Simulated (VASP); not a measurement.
Write an ASE script for VASP 6.6.1 that does the following.

- Task: single point
- Functional: PBE
- Potentials or basis: VASP PAW PBE potentials, release 64 (Fe, Mg)
- Cutoff: 520 eV
- k mesh: 9 × 6 × 5
- Occupations: gaussian, width 0.1 eV
- Spin: collinear spin, ferromagnetic start
- Starting moments: [3.0, 0.0, 0.0, 0.0] μB
- Further INCAR settings: ALGO = Normal; EDIFF = 1.00e-07

Crystal: Mg3Fe.

```
CELL_PARAMETERS angstrom
2.93339 0.00000 0.00000
0.00000 4.66957 0.00000
0.00000 0.00000 5.14882
ATOMIC_POSITIONS crystal
Fe 0.00000 0.00000 0.15881
Mg 0.00000 0.50000 0.85784
Mg 0.50000 0.50000 0.32017
Mg 0.50000 0.00000 0.66317
```

The cell comes from a database or a generator and needn't be the stable form of this composition.

The input as run:

run.py

```python
from ase.calculators.vasp import Vasp
from ase.dft.bandgap import bandgap
from ase.spacegroup import crystal

atoms = crystal(
    ['Fe', 'Mg', 'Mg', 'Mg'],
    basis=[[0.0, 0.0, 0.158813], [0.0, 0.5, 0.857841], [0.5, 0.5, 0.320174], [0.5, 0.0, 0.663173]],
    spacegroup=25,
    setting=1,
    cellpar=[2.933391, 4.669568, 5.148822, 90.0, 90.0, 90.0],
    primitive_cell=True,
)
atoms.set_initial_magnetic_moments([3.0, 0.0, 0.0, 0.0])
calc = Vasp(
    directory='calc',
    xc='pbe',
    pp='PBE',
    setups='recommended',
    prec='Accurate',
    encut=520,
    ediff=1e-07,
    ismear=0,
    sigma=0.1,
    lreal=False,
    lasph=True,
    nelm=120,
    algo='Normal',
    isif=2,
    lwave=False,
    lcharg=False,
    ispin=2,
    lorbit=11,
    lmaxmix=4,
    kpts=[9, 6, 5],
    gamma=True,
)
atoms.calc = calc

print('energy (eV):', atoms.get_potential_energy())
print('free energy (eV):', atoms.get_potential_energy(force_consistent=True))
print('forces (eV/A):')
print(atoms.get_forces())
print('stress (eV/A^3, Voigt):', atoms.get_stress())
print('Fermi level (eV):', calc.get_fermi_level())
print('moment (muB):', atoms.get_magnetic_moment())
print('site moments (muB):', atoms.get_magnetic_moments())
gap, top, bottom = bandgap(calc)
print('band gap (eV):', gap, 'from (spin, k, band)', top, 'to', bottom)
```

Potentials or basis: VASP PAW PBE potentials, release 64 (Fe, Mg).

Run with:

```console
$ python run.py
```

Results of the run:

```json
{
 "Pressure": "3.0 GPa",
 "Largest force": "0.166 eV/Å",
 "Band gap on the k mesh": "none (metal or under the smearing width)",
 "Net moment": "2.31 μB per cell",
 "Site moments": "Fe +2.45; Mg +0.00, -0.02 μB",
 "Valence electrons inside the program's atomic spheres": "Fe 6.85; Mg 0.42, 0.41, 0.40"
}
```

Run time: 3.2 min on 1 thread of Intel(R) Xeon(R) Platinum 8375C CPU @ 2.90GHz (Ice Lake) (shared host), peak memory 0.27 GiB.
